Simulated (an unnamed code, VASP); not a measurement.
# AlAs: VASP beside the unnamed code

One calculation is typed for both programs; each brings its own data sets. How far apart do they land? The cell is taken from a series of runs on this material, whose earlier steps may have relaxed, scaled, displaced or heated it; both programs get it as it stands.

Method: plane waves, with VASP 6.6.1 beside it; LDA, in the unnamed code.

## 1. Set-up

The structure is cubic, space group F-43m (No. 216). Conventional cell: a = 5.591 Å, b = 5.591 Å, c = 5.591 Å, α = 90.00°, β = 90.00°, γ = 90.00°. Nearest to Al lie 4 As at 2.42 Å. Nearest to As lie 4 Al at 2.42 Å. Farther neighbours are not listed.

## 2. The unnamed code: zone-centre phonons, LDA, pair 1

The unnamed code runs on its PAW soft_1 files.

Second derivatives magnify differences that forces hide, and they need a tight electronic threshold.

The input, input.yaml:

```yaml
crystal:
  lattice:
    - [0.0, 2.7955473078, 2.7955473078]
    - [2.7955473078, 0.0, 2.7955473078]
    - [2.7955473078, 2.7955473078, 0.0]
  atoms:
    - { symbol: Al, position: [0.0, 0.0, 0.0] }
    - { symbol: As, position: [0.75, 0.75, 0.75] }
kpoints:
  mp_grid: { grid: [12, 12, 12] }
hamiltonian:
  xc: lda
  pseudopotentials: { kind: paw, paw: { folder: soft_1 }, xc_functional: pbe }
scf:
  occupations: { method: fixed }
output:
  eigenvalues: true
phonons:
  method: dfpt
  dielectric: true
  rigid_motions: translations
```

On the command line:

```
> dft run input.yaml --threads 4 --pin off --max-ram 10240MiB --backend cpu --events-out ev --progress --plain --runs-dir out
```

Numbers of over 12 decimals in the logs are rounded to 6 here.

Log:

```text
Engine: dft, x86_64-unknown-linux-gnu
Pseudopotentials: kind: paw
Pseudopotential: Al, paw, valence charge 3, recommended cutoff 420 eV (normal), soft_1/Al.paw
Pseudopotential: As, paw, valence charge 15, recommended cutoff 420 eV (normal), soft_1/As.paw
Functional definition: SPW92
  exchange = slater_x
  correlation = pw_c
Crystal: 2 atoms, lattice volume = 43.695 Å³
Basis set: ecut = 420 eV, 869 PW (Γ), exchange–correlation on 54×54×54 points (8 copies of the dense FFT grid, shifted against one another)
Bands: 13, of which v1, the nominal top of the filled ones, is band 9 counted from 1 (8 counted from 0)
Symmetry: 24 space group operations
k-points: 280 of 1728 (irreducible under 4 space group operations, time reversal used)
Non-local potential: Al, projectors of the file, l = 0: 2, l = 1: 2, l = 2: 1
Non-local potential: As, projectors of the file, l = 0: 2, l = 1: 2, l = 2: 3, l = 3: 1
PAW form: soft (Blöchl's): semilocal exchange-correlation on the pseudo side does not see the compensation charge
PAW frozen core: Al, regenerated for the run's functional, and the local potential with it (the file was generated under x = pbe(κ = 0.804, μ = 0.219515), c = pbe(β = 0.066725))
PAW frozen core: As, regenerated for the run's functional, and the local potential with it (the file was generated under x = pbe(κ = 0.804, μ = 0.219515), c = pbe(β = 0.066725))
PAW one-centre angular grid: Al, 110 points (default); XC on 64 Gauss nodes
PAW one-centre angular grid: As, 590 points (default); XC on 64 Gauss nodes
Initial density: superposition of atomic densities (chi_scale 0.1, normalization cell, long waves kept (reshape's long-wave potential 0.00 eV rms))
Initial wavefunctions: pseudopotential atomic-orbital guess
Functional: x = slater, c = lda
SCF iter   1: F=—  HF=-5287.765899 eV  |F-HF|=—  |Δ(HF+E_count)|=         —  Δρ=3.89e-2  dr2=7.84e-1  ethr=3.10e-3  ⟨swp⟩=4.5  Hψ=18714  notcnv=0  defer=477
preconditioner: auto → none  [insulator: Δε(μ)=1.865 eV  Ē_g=10.329 eV  n_scr=14 (ndim 8)  ℏωp=15.9 eV  f_vac=0.000  ε∞_Penn≈3.4]
SCF iter   2: F=—  HF=-5287.521692 eV  |F-HF|=—  |Δ(HF+E_count)|=   2.44e-1  Δρ=1.62e-2  dr2=8.48e-2  ethr=3.10e-3  ⟨swp⟩=2.1  Hψ=6787  notcnv=0  defer=485
SCF iter   3: F=—  HF=-5287.495088 eV  |F-HF|=—  |Δ(HF+E_count)|=   2.66e-2  Δρ=4.22e-3  dr2=8.00e-3  ethr=4.71e-4  ⟨swp⟩=2.4  Hψ=6538  notcnv=0  defer=511
SCF iter   4: F=—  HF=-5287.491560 eV  |F-HF|=—  |Δ(HF+E_count)|=   3.53e-3  Δρ=9.44e-4  dr2=2.18e-4  ethr=4.44e-5  ⟨swp⟩=2.0  Hψ=6669  notcnv=0  defer=546
SCF iter   5: F=—  HF=-5287.491511 eV  |F-HF|=—  |Δ(HF+E_count)|=   4.89e-5  Δρ=1.65e-4  dr2=4.43e-6  ethr=1.21e-6  ⟨swp⟩=3.0  Hψ=5635  notcnv=0  defer=548
SCF iter   6: F=—  HF=-5287.491511 eV  |F-HF|=—  |Δ(HF+E_count)|=   6.61e-7  Δρ=2.11e-5  dr2=6.86e-8  ethr=2.46e-8  ⟨swp⟩=2.0  Hψ=4693  notcnv=0
SCF iter   7: F=—  HF=-5287.491511 eV  |F-HF|=—  |Δ(HF+E_count)|=   5.95e-8  Δρ=7.65e-7  dr2=1.54e-10  ethr=3.81e-10  ⟨swp⟩=2.0  Hψ=5202  notcnv=0
SCF iter   8: F=-5287.491511 eV  HF=-5287.491511 eV  |F-HF|=1.82e-12  |Δ(HF+E_count)|=  6.37e-11  Δρ=1.18e-7  dr2=4.83e-12  ethr=1.00e-12  ⟨swp⟩=7.4  Hψ=21161  notcnv=0
SCF 1 converged in 8 iterations: F = -5287.491511 eV  dr2 = 4.83e-12
  greatest PAW one-centre occupation: 0.999 electrons in one spin orbital (limit 2), on the As atom at site 1 (counted from 0), in its partial waves of l = 2
NSCF: frozen V_eff on 1 k-points
DFPT response loops at Γ: preconditioner auto → none (the input reference at scf.mixing.eps_inf says where Resta's filter doesn't serve); β = 0.50; Broyden in place of MSR1
── the response to a field inside a basis, on 12×12×12 k-points: an SCF that follows is theirs, and a resumed run solves both again ──
Bands: 10, of which v1, the nominal top of the filled ones, is band 9 counted from 1 (8 counted from 0)
k-points: 182 of 1728 (irreducible under 6 space group operations, time reversal used)
Initial density: handed on by an earlier stage of this run
Initial wavefunctions: pseudopotential atomic-orbital guess (no wavefunctions were taken with the density)
Eigensolver: Dense (182 Hₖ)
SCF iter   1: F=—  HF=-5287.490423 eV  |F-HF|=—  |Δ(HF+E_count)|=         —  Δρ=6.90e-5  dr2=7.64e-7  ethr=1.00e-1
preconditioner: auto → none  [insulator: Δε(μ)=1.389 eV  Ē_g=7.798 eV  n_scr=14 (ndim 8)  ℏωp=15.9 eV  f_vac=0.001  ε∞_Penn≈5.2]
SCF iter   2: F=—  HF=-5287.490423 eV  |F-HF|=—  |Δ(HF+E_count)|=   2.07e-7  Δρ=3.87e-5  dr2=2.72e-7  ethr=4.24e-9
SCF iter   3: F=-5287.490423 eV  HF=-5287.490423 eV  |F-HF|=3.03e-8  |Δ(HF+E_count)|=   4.80e-8  Δρ=8.28e-6  dr2=2.24e-8  ethr=1.51e-9
SCF 1 converged in 3 iterations: F = -5287.490423 eV  dr2 = 2.24e-8
DFPT response loops at Γ: mixed as the last ones told, above
SCF converged after 8 iterations
Free energy (F): -5287.491511 eV
Harris-Foulkes:  -5287.491511 eV  (|F-HF|=1.82e-12)
Internal energy: -5287.491511 eV  (E = F + TS)
E sigma→0 (E₀):  -5287.491511 eV
Fermi energy:    6.264457 eV
--- Per-component energies (eV) ---
  E_band       = -270.744125
  E_kinetic    = 122.407822
  E_local      = -2357.864385  (includes V_loc(G=0)·N_el)
  E_nonlocal   = -378.785623
  E_hartree    = 1285.038489
  E_xc         = -108.286644
  E_vxc        = -104.352932  (∫ρ·V_xc dr)
  E_paw        = -2377.639588  (= ΣΔE_a)
  E_vpaw       = -122.225874  (= ΣTr[D̂ρ^β])
  E_aug_tail   = -0.000012  (compensation charges beyond the density's cutoff)
  E_ewald      = -1474.492515
  E_core_change = 2.130946  (= ΣΔE_core)
  E_smearing   = -0.000000  (= −TS)
  E_closure    = 0.000000  (closes the sum)
  Σ components = -5287.491511   (vs F -5287.491511, Δ=0.00e0)
--- Band table (eV; the first three rows and the last of 280) ---
  k-point 0: bands = [... 5 lower, -5.8541, 6.2645, 6.2645, 6.2645, 8.4102, 10.5978, 10.5978, 10.5978]
  k-point 1: bands = [... 5 lower, -5.7828, 5.4666, 6.1857, 6.1857, 8.9371, 10.7158, 10.7393, 10.7393]
  k-point 2: bands = [... 5 lower, -5.5750, 4.1152, 5.9940, 5.9940, 9.1538, 11.0431, 11.0431, 11.5374]
  k-point 279: bands = [... 5 lower, -3.7542, 1.0773, 2.9337, 3.3124, 10.5351, 12.0265, 12.0322, 12.2985]
--- Phonons (Γ-DFPT): 2 representative perturbations + reference, on 280 of 1728 k-points (Σ response iterations 7) ---
  k mesh reduced under 4 symmetry operations, with k and −k counted as one. Each operation leaves every solved perturbation unchanged. A smaller set is not considered because the run solves the response to a homogeneous field
  ASR residual: 5.776e-5 → 0.000e0 eV/Å²; symmetrization residual: 1.944e-6 eV/Å²
  ASR residual per site (eV/Å²): 1.41e-5 5.78e-5
  Γ frequencies (cm⁻¹): 0.00 0.00 0.00 366.85 366.85 366.85
  ε∞ (high-frequency dielectric tensor):
        9.329013    -0.000000     0.000000
       -0.000000     9.329013     0.000000
        0.000000     0.000000     9.329013
  ε⁰ (static dielectric tensor: ions relaxed, cell fixed):
       11.249391    -0.000000     0.000000
       -0.000000    11.249391    -0.000000
        0.000000    -0.000000    11.249391
  ε⁰ − ε∞ (ionic part):
        1.920378    -0.000000    -0.000000
       -0.000000     1.920378    -0.000000
       -0.000000    -0.000000     1.920378
  softest optical mode at Γ: 366.85 cm⁻¹; the repairs (sum rule, projections) moved no ω² at Γ by more than (0.57 cm⁻¹)²
  Born effective charges Z* (e; rows j = field, columns β = displacement):
    site 0:
         2.13366   -0.00000   -0.00000
        -0.00000    2.13366   -0.00000
         0.00000   -0.00000    2.13366
    site 1:
        -2.13366    0.00000    0.00000
         0.00000   -2.13366    0.00000
        -0.00000    0.00000   -2.13366
  Z* charge neutrality: 3.322e-6 e pre-enforcement
  solved inside a basis spanned on kpoints, on 12×12×12 k-points, its susceptibility summed on 16×16×16: ε∞ is read to err by 2.6e-2, Z* by 1.6e-2 e (field_mesh: kpoints solves on kpoints); Z* is corrected for what the basis lacks
  optical modes at Γ without the LO–TO term, one row a degenerate level:
      ω (cm⁻¹)  modes    IR ((D/Å)²/amu)
        366.85      3            15.8835
  optical modes at Γ + LO–TO along q̂ = [1.0000, 0.0000, 0.0000]:
      ω (cm⁻¹)  modes    IR ((D/Å)²/amu)
        366.85      2            10.5890
        402.84      1             5.2945
  optical modes at Γ + LO–TO along q̂ = [0.0000, 1.0000, 0.0000]:
      ω (cm⁻¹)  modes    IR ((D/Å)²/amu)
        366.85      2            10.5890
        402.84      1             5.2945
  optical modes at Γ + LO–TO along q̂ = [0.0000, 0.0000, 1.0000]:
      ω (cm⁻¹)  modes    IR ((D/Å)²/amu)
        366.85      2            10.5890
        402.84      1             5.2945
```

It took 30 s on 4 threads of AMD EPYC 7B13 (Zen 3), shared host; peak memory 0.87 GiB.

(Continued in part 2 of 3.)

[Lines on the potential files, build, host, timing and source positions are cut from VASP's logs without a mark.]

[Logs are printed without paths, hosts, clocks, repeated set-up lines and the standing remarks that a program may print on its own settings, such as how far it seeks lower states.]

[Hosts, paths, dates, database ids (printed as entryN), source tags and the programs' standing remarks are cut or masked in the printed files.]

[VASP runs that did not converge can be left out without a line of their own.]
